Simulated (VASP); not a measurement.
# ZnPt3 (Pm-3m) in VASP: a series of runs

Runs on ZnPt3. Level: PBEsol. Tasks: single point, relaxation of cell and atoms.

All numbers are computed with VASP 6.6.1; they aren't measurements. Logs are shortened: lines on timing, memory, paths and dates and some standing lists are left out, and cuts for length are marked.

## (1) The cell of the first run

Symmetry: Pm-3m, No. 221, cubic system. Conventional cell: a = 3.878 Å, b = 3.878 Å, c = 3.878 Å, α = 90.00°, β = 90.00°, γ = 90.00°. Within 3.6 Å of Zn (site symmetry m-3m) lie 12 Pt at 2.74 Å. Pt (site symmetry 4/mmm) has 4 Zn at 2.74 Å and 8 Pt at 2.74 Å within 3.6 Å.

## (2) Single point, PBEsol

The input, INCAR:

```
SYSTEM = ZnPt3
PREC = Accurate ; ENCUT = 520
EDIFF = 1E-7 ; ISMEAR = 1
SIGMA = 0.05 ; LREAL = .False.
LASPH = .True. ; NELM = 60
ALGO = Normal ; ISIF = 2
LWAVE = .False. ; LCHARG = .False.
GGA = PS ; NBANDS = 29
```

The input, KPOINTS:

```
Automatic mesh
0
Gamma
  5 5 5
  0 0 0
```

The input, POSCAR:

```
ZnPt3
1.0
    3.8776160291      0.0000000000      0.0000000000
    0.0000000000      3.8776160291      0.0000000000
    0.0000000000      0.0000000000      3.8776160291
Zn Pt
1 3
Direct
    0.0000000000      0.0000000000      0.0000000000
    0.0000000000      0.5000000000      0.5000000000
    0.5000000000      0.0000000000      0.5000000000
    0.5000000000      0.5000000000      0.0000000000
```

Potentials or basis: VASP PAW PBE potentials, release 64 (Zn, Pt).

Started as:

```console
$ cat potpaw_PBE.64/Zn/POTCAR potpaw_PBE.64/Pt/POTCAR > POTCAR
$ mpirun -np 1 vasp_std > vasp.out
```

OUTCAR:

```text
SYSTEM = ZnPt3
   PREC = Accurate
   ENCUT = 520
   EDIFF = 1E-7
   ISMEAR = 1
   LREAL = .False.
   LASPH = .True.
   NELM = 60
   ISIF = 2
   GGA = PS

 ion  position               nearest neighbor table
   1  0.000  0.000  0.000-   2 2.74   3 2.74   4 2.74   2 2.74   3 2.74   2 2.74   4 2.74   2 2.74
                             3 2.74   4 2.74   3 2.74   4 2.74
   2  0.000  0.500  0.500-   1 2.74   3 2.74   4 2.74   1 2.74   4 2.74   1 2.74   3 2.74   1 2.74
                             3 2.74   4 2.74   4 2.74   3 2.74
   3  0.500  0.000  0.500-   1 2.74   2 2.74   4 2.74   1 2.74   4 2.74   2 2.74   4 2.74   4 2.74
                             1 2.74   2 2.74   1 2.74   2 2.74
   4  0.500  0.500  0.000-   1 2.74   2 2.74   3 2.74   2 2.74   3 2.74   1 2.74   3 2.74   3 2.74
                             1 2.74   2 2.74   2 2.74   1 2.74

  LATTYP: Found a simple cubic cell.
 ALAT       =     3.8776160291

  Lattice vectors:

 A1 = (   3.8776160291,   0.0000000000,   0.0000000000)
 A2 = (   0.0000000000,   3.8776160291,   0.0000000000)
 A3 = (   0.0000000000,   0.0000000000,   3.8776160291)

Analysis of symmetry for initial positions (statically):
=====================================================================
 Subroutine PRICEL returns:
 Original cell was already a primitive cell.

 Routine SETGRP: Setting up the symmetry group for a
 simple cubic supercell.

 Subroutine GETGRP returns: Found 48 space group operations
 (whereof 48 operations were pure point group operations)
 out of a pool of 48 trial point group operations.

The static configuration has the point symmetry O_h .

Analysis of symmetry for dynamics (positions and initial velocities):
=====================================================================
 Subroutine PRICEL returns:
 Original cell was already a primitive cell.

 Routine SETGRP: Setting up the symmetry group for a
 simple cubic supercell.

 Subroutine GETGRP returns: Found 48 space group operations
 (whereof 48 operations were pure point group operations)
 out of a pool of 48 trial point group operations.

The dynamic configuration has the point symmetry O_h .

 Subroutine INISYM returns: Found 48 space group operations
 (whereof 48 operations are pure point group operations),
 and found     1 'primitive' translations

----------------------------------------------------------------------------------------

                                     Primitive cell

  volume of cell :      58.3035

  direct lattice vectors                    reciprocal lattice vectors
     3.877616029  0.000000000  0.000000000     0.257890413  0.000000000  0.000000000
     0.000000000  3.877616029  0.000000000     0.000000000  0.257890413  0.000000000
     0.000000000  0.000000000  3.877616029     0.000000000  0.000000000  0.257890413

  length of vectors
     3.877616029  3.877616029  3.877616029     0.257890413  0.257890413  0.257890413

  position of ions in fractional coordinates (direct lattice)
     0.000000000  0.000000000  0.000000000
     0.000000000  0.500000000  0.500000000
     0.500000000  0.000000000  0.500000000
     0.500000000  0.500000000  0.000000000

  ion indices of the primitive-cell ions
   primitive index   ion index
                 1           1
                 2           2
                 3           3
                 4           4

----------------------------------------------------------------------------------------

 KPOINTS: Automatic mesh

Automatic generation of k-mesh.
 Grid dimensions read from file:
 generate k-points for:    5    5    5

 Generating k-lattice:

  Cartesian coordinates                     Fractional coordinates (reciprocal lattice)
     0.051578083  0.000000000  0.000000000     0.200000000  0.000000000  0.000000000
     0.000000000  0.051578083  0.000000000     0.000000000  0.200000000  0.000000000
     0.000000000  0.000000000  0.051578083     0.000000000  0.000000000  0.200000000

  Length of vectors
     0.051578083  0.051578083  0.051578083

  Shift w.r.t. Gamma in fractional coordinates (k-lattice)
     0.000000000  0.000000000  0.000000000

 Subroutine IBZKPT returns following result:
 ===========================================

 Found     10 irreducible k-points:

 Following reciprocal coordinates:
            Coordinates               Weight
  0.000000  0.000000  0.000000      1.000000
  0.200000  0.000000  0.000000      6.000000
  0.400000  0.000000  0.000000      6.000000
  0.200000  0.200000  0.000000     12.000000
  0.400000  0.200000  0.000000     24.000000
  0.400000  0.400000  0.000000     12.000000
  0.200000  0.200000  0.200000      8.000000
  0.400000  0.200000  0.200000     24.000000
  0.400000  0.400000  0.200000     24.000000
  0.400000  0.400000  0.400000      8.000000
   k-points           NKPTS =     10   k-points in BZ     NKDIM =     10   number of bands    NBANDS=     29
   number of dos      NEDOS =    301   number of ions     NIONS =      4
   total plane-waves  NPLWV =  27000
   dimension x,y,z NGX =    30 NGY =   30 NGZ =   30
   dimension x,y,z NGXF=    60 NGYF=   60 NGZF=   60
   ions per type =               1   3
   NGX,Y,Z   is equivalent  to a cutoff of  12.86, 12.86, 12.86 a.u.
   NGXF,Y,Z  is equivalent  to a cutoff of  25.72, 25.72, 25.72 a.u.
 SYSTEM =  ZnPt3
   PREC   = accura    normal or accurate (medium, high low for compatibility)
   ISTART =      0    job   : 0-new  1-cont  2-samecut
   ICHARG =      2    charge: 1-file 2-atom 10-const
   ISPIN  =      1    spin polarized calculation?
   LNONCOLLINEAR =      F non collinear calculations
   LSORBIT =      F    spin-orbit coupling
   LASPH  =      T    aspherical Exc in radial PAW
   ENCUT  =  520.0 eV  38.22 Ry    6.18 a.u.   7.21  7.21  7.21*2*pi/ulx,y,z
   NELM   =     60;   NELMIN=  2; NELMDL= -5     # of ELM steps
   EDIFF  = 0.1E-06   stopping-criterion for ELM
   LREAL  =      F    real-space projection
   EDIFFG = 0.1E-05   stopping-criterion for IOM
   NSW    =      0    number of steps for IOM
   IBRION =     -1    ionic relax: 0-MD 1-quasi-New 2-CG
   NFREE  =      0    steps in history (QN), initial steepest desc. (CG)
   ISIF   =      2    stress and relaxation
   ISYM   =      2    0-nonsym 1-usesym 2-fastsym
   POTIM  = 0.5000    time-step for ionic-motion
   TEBEG  =    0.0;   TEEND  =   0.0 temperature during run
   PSTRESS=    0.0 pullay stress
   NELECT =      42.0000    total number of electrons
   NUPDOWN=      -1.0000    fix difference up-down
   EMIN   =  10.00;   EMAX   =-10.00  energy-range for DOS
   EFERMI =   0.00;   METHOD = LEGACY
   ISMEAR =     1;   SIGMA  =   0.05  broadening in eV -4-tet -1-fermi 0-gaus
   EFERMI_NEDOS =   21; number of points for ismear=-14 and -15
   IALGO  =     38    algorithm
   IMIX   =      4    mixing-type and parameters
     AMIX     =   0.40;   BMIX     =  1.00
     AMIX_MAG =   1.60;   BMIX_MAG =  1.00
  volume/ion in A,a.u.               =      14.58        98.36
  Fermi-wavevector in a.u.,A,eV,Ry     =   1.467551  2.773269 29.302938  2.153705
  Thomas-Fermi vector in A             =   2.583155
   LORBIT       =      0    0 simple, 1 ext, 2 COOP (PROOUT), +10 PAW based schemes
   GGA     = PS    functional components
   LHFCALC =     F    Hartree Fock is set to
   AEXX    =    0.0000 exact exchange contribution
   IVDW    =     0    specifies the selected vdW correction
   LEPSILON=     F    determine dielectric tensor
   LRPA    =     F    only Hartree local field effects (RPA)
 non-spin polarized calculation
 Methfessel and Paxton  Order N= 1 SIGMA  =   0.05
  energy-cutoff  :      520.00
  volume of cell :       58.30
 maximum number of plane-waves:      1594
 NGX is ok and might be reduce to    30
   NGX = 15   NGY = 15   NGZ = 15

 number of electron      41.9999957 magnetization

 Free energy of the ion-electron system (eV)
  ---------------------------------------------------
  ext. energy  EPLUGINS =         0.00000000
  ---------------------------------------------------
  free energy    TOTEN  =       -23.69902674 eV

  energy without entropy =      -23.69584881  energy(sigma->0) =      -23.69796743

 E-fermi :   9.2184     XC(G=0): -13.3682

 val. band max:        9.2074805638   @ k =   0.4000   0.2000   0.0000
 cond. band min:       9.2416336401   @ k =   0.4000   0.4000   0.2000
 fundamental gap:      0.0341530764
 Fermi energy:         9.2184211102

 k-point     1 :       0.0000    0.0000    0.0000
  band No.  band energies     occupation
      1      -1.0812      2.00000
      2       1.7443      2.00000
      3       1.7443      2.00000
      4       1.9946      2.00000
      5       1.9946      2.00000
      6       1.9946      2.00000
[... 21 lines left out ...]
     28      19.2140      0.00000
     29      19.2140      0.00000

 k-point     2 :       0.2000    0.0000    0.0000
  band No.  band energies     occupation
      1      -0.5708      2.00000
      2       1.8666      2.00000
      3       1.9171      2.00000
      4       2.0840      2.00000
      5       2.1374      2.00000
      6       2.1374      2.00000
[... 21 lines left out ...]
     28      19.2777      0.00000
     29      19.2777      0.00000

 k-point     3 :       0.4000    0.0000    0.0000
  band No.  band energies     occupation
      1       0.7982      2.00000
      2       1.9446      2.00000
      3       2.1878      2.00000
      4       2.2462      2.00000
      5       2.4121      2.00000
      6       2.4121      2.00000
[... 21 lines left out ...]
     28      17.5616      0.00000
     29      19.0581      0.00000

 k-point     4 :       0.2000    0.2000    0.0000
  band No.  band energies     occupation
      1      -0.0917      2.00000
      2       2.0095      2.00000
      3       2.0338      2.00000
      4       2.1820      2.00000
      5       2.2219      2.00000
      6       2.2454      2.00000
[... 21 lines left out ...]
     28      19.4569      0.00000
     29      20.0506      0.00000

 k-point     5 :       0.4000    0.2000    0.0000
  band No.  band energies     occupation
      1       1.1887      2.00000
      2       2.1571      2.00000
      3       2.2743      2.00000
      4       2.3096      2.00000
      5       2.4231      2.00000
      6       2.4391      2.00000
[... 21 lines left out ...]
     28      18.7135      0.00000
     29      20.5846      0.00000

 k-point     6 :       0.4000    0.4000    0.0000
  band No.  band energies     occupation
      1       2.0367      2.00000
      2       2.3491      2.00000
      3       2.4213      2.00000
      4       2.4452      2.00000
      5       2.5486      2.00000
      6       2.5563      2.00000
[... 21 lines left out ...]
     28      19.6304      0.00000
     29      20.1591      0.00000

 k-point     7 :       0.2000    0.2000    0.2000
  band No.  band energies     occupation
      1       0.3258      2.00000
      2       2.0691      2.00000
      3       2.0691      2.00000
      4       2.3128      2.00000
      5       2.3195      2.00000
      6       2.3195      2.00000
[... 21 lines left out ...]
     28      20.1668      0.00000
     29      20.1668      0.00000

 k-point     8 :       0.4000    0.2000    0.2000
  band No.  band energies     occupation
      1       1.3880      2.00000
      2       2.0950      2.00000
      3       2.2291      2.00000
      4       2.4055      2.00000
      5       2.4722      2.00000
      6       2.6121      2.00000
[... 21 lines left out ...]
     28      19.9705      0.00000
     29      21.0933      0.00000

 k-point     9 :       0.4000    0.4000    0.2000
  band No.  band energies     occupation
      1       1.7936      2.00000
      2       2.0897      2.00000
      3       2.0957      2.00000
      4       2.4797      2.00000
      5       2.6017      2.00000
      6       2.6275      2.00000
[... 21 lines left out ...]
     28      18.8126      0.00000
     29      21.3372      0.00000

 k-point    10 :       0.4000    0.4000    0.4000
  band No.  band energies     occupation
      1       1.6472      2.00000
      2       1.8072      2.00000
      3       1.8072      2.00000
      4       2.0354      2.00000
      5       2.5657      2.00000
      6       2.5657      2.00000
[... 21 lines left out ...]
     28      16.2580      0.00000
     29      24.3761      0.00000

------------------------ aborting loop because EDIFF is reached ----------------------------------------

  FORCE on cell =-STRESS in cart. coord.  units (eV):
  Direction    XX          YY          ZZ          XY          YZ          ZX
  --------------------------------------------------------------------------------------
  -------------------------------------------------------------------------------------
  Total        0.0110976      0.0110976      0.0110976      0.0000000      0.0000000     -0.0000000
  in kB        0.3049617      0.3049617      0.3049617      0.0000000      0.0000000     -0.0000000
  external PRESSURE =       0.3049617 kB  Pullay stress =       0.0000000 kB

 VOLUME and BASIS-vectors are now :
 -----------------------------------------------------------------------------
  energy-cutoff  :      520.00
  volume of cell :       58.30
      direct lattice vectors                 reciprocal lattice vectors
     3.877616029  0.000000000  0.000000000     0.257890413  0.000000000  0.000000000
     0.000000000  3.877616029  0.000000000     0.000000000  0.257890413  0.000000000
     0.000000000  0.000000000  3.877616029     0.000000000  0.000000000  0.257890413

 POSITION                                       TOTAL-FORCE (eV/Angst)
 -----------------------------------------------------------------------------------
      0.00000      0.00000      0.00000         0.000000      0.000000      0.000000
      0.00000      1.93881      1.93881         0.000000      0.000000      0.000000
      1.93881      0.00000      1.93881         0.000000      0.000000      0.000000
      1.93881      1.93881      0.00000         0.000000      0.000000      0.000000
 -----------------------------------------------------------------------------------
    total drift:                                0.000000      0.000000     -0.000000

  FREE ENERGIE OF THE ION-ELECTRON SYSTEM (eV)
  ---------------------------------------------------
  free  energy   TOTEN  =       -23.6990267428 eV

  energy  without entropy=      -23.6958488079  energy(sigma->0) =      -23.69796743
```

Run time: 35 s. Hardware: 1 thread of Intel Xeon 8259CL, shared host; peak memory 0.17 GiB.

Results:

- Free energy: -23.6990 eV
- Pressure: 0.0 GPa
- Band gap on the k mesh: zero (band 21 reaches 10.04 eV, above the bottom of band 22 at 9.18 eV)

Caveat: the PAW data sets were made with another functional, which shifts forces and pressure a little; spin-orbit coupling is left out, which moves the levels of the heavy elements.

[end of part 1 of 2]
